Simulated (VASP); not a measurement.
Write the native input for VASP 6.6.1 that does the following.

| Property | Result |
| --- | --- |
| Task | single point |
| Functional | PBEsol |
| Potentials or basis | VASP PAW PBE potentials, release 64 (Al, Zn) |
| Cutoff | 520 eV |
| k mesh | 18 × 18 × 6 |
| Occupations | gaussian, width 0.15 eV |
| Spin | no spin polarisation |
| Dipole correction | no |
| Further INCAR settings | ALGO = Fast; EDIFF = 1e-06; NBANDS = 16 |

The structure of Al2Zn lies in POSCAR:

```
Al2Zn
1.0
    2.7947723337      0.0000000000      0.0000000000
   -1.3973861669      2.4203438388      0.0000000000
    0.0000000000      0.0000000000      6.9148254767
Al Zn
2 1
Direct
    0.3333333333      0.6666666667      0.2929301589
    0.6666666667      0.3333333333      0.7070698411
    0.0000000000      0.0000000000      0.0000000000
```

This cell differs from its parent crystal: atoms shifted along a free coordinate, c/a of the conventional cell at fixed volume 2.4742.

These files were run (other wordings do the same):

INCAR

```
PREC     = Accurate       # precision mode
ENCUT    = 520            # plane-wave cutoff, eV
EDIFF    = 1E-6           # SCF threshold, eV
ISMEAR   = 0              # smearing method
SIGMA    = 0.15           # smearing width, eV
LREAL    = False          # projectors in reciprocal space
LASPH    = True           # aspherical terms in the spheres
NELM     = 100            # most SCF steps
ALGO     = Fast           # electronic algorithm
ISIF     = 2              # what is computed and relaxed
LWAVE    = False          # write WAVECAR
LCHARG   = False          # write CHGCAR
GGA      = PS             # functional
NBANDS   = 16             # bands
```

KPOINTS

```
regular mesh
0
Gamma
  18 18 6
```

Potentials or basis: VASP PAW PBE potentials, release 64 (Al, Zn).

The run is started by

```sh
$ cat potpaw_PBE.64/Al/POTCAR potpaw_PBE.64/Zn/POTCAR > POTCAR
$ mpirun -np 1 vasp_std > vasp.out
```

Results of the run:

```
Pressure               : 5.0 GPa
Largest force          : 1.486 eV/Å
Band gap on the k mesh : zero (bands 9 and 10 overlap by 3.60 eV)
```

Caveat: the pressure is far from zero, so the cell isn’t at rest at this level; the potentials were made for another functional, which shifts forces and pressure.

Wall time 60 s on 1 thread of Intel(R) Xeon(R) 6975P-C (Granite Rapids) (shared host), peak memory 0.28 GiB.
